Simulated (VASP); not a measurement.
Set up this calculation in VASP 6.6.1, as the native input.

- Task: md scan
- Functional: PBE
- Potentials or basis: VASP PAW PBE potentials, release 64 (K_sv, F)
- Cutoff: 400 eV
- k mesh: 3 × 3 × 3
- Occupations: gaussian, width 0.03 eV
- Spin: no spin polarisation
- Mode name: optical mode at Gamma along x
- Step ang: 0.08
- Start ang: -0.32
- Mode mass amu: 12.7857
- Ladder: scan
- Ladder role: point
- Ladder axis: PREC and LREAL
- Ladder value: Normal, reciprocal space
- Further INCAR settings: PREC = Normal; ALGO = Normal; EDIFF = 0.001; ISYM = 0; IBRION = 0; POTIM = 1; NSW = 9

The structure of KF (Carobbiite) lies in POSCAR:

```
KF
1.0
    0.0000000000      2.6718500000      2.6718500000
    2.6718500000      0.0000000000      2.6718500000
    2.6718500000      2.6718500000      0.0000000000
K F
1 1
Direct
    0.0195827429     -0.0195827429     -0.0195827429
    0.4596991416      0.5403008584      0.5403008584

    0.0261610758   0.0000000000   0.0000000000
   -0.0538389242   0.0000000000   0.0000000000
```

One way to write it, as run:

INCAR

```
SYSTEM = KF
GGA = PE ; PREC = Normal
ENCUT = 400 ; EDIFF = 0.001
ALGO = Normal ; LREAL = .False.
LASPH = .True. ; ISMEAR = 0
SIGMA = 0.03 ; ISYM = 0
LWAVE = .False. ; LCHARG = .False.
IBRION = 0 ; SMASS = -2
POTIM = 1 ; NSW = 9
NELMIN = 4 ; KPAR = 2
```

KPOINTS

```
Automatic mesh
0
Gamma
  3 3 3
  0 0 0
```

Potentials or basis: VASP PAW PBE potentials, release 64 (K_sv, F).

The run is started by

```console
$ cat potpaw_PBE.64/K_sv/POTCAR potpaw_PBE.64/F/POTCAR > POTCAR
$ mpirun -np 2 vasp_std > vasp.out
```

Wall time 9.6 s on 2 MPI ranks on Intel(R) Xeon(R) Platinum 8488C (Sapphire Rapids) (shared host), peak memory 0.12 GiB a rank.
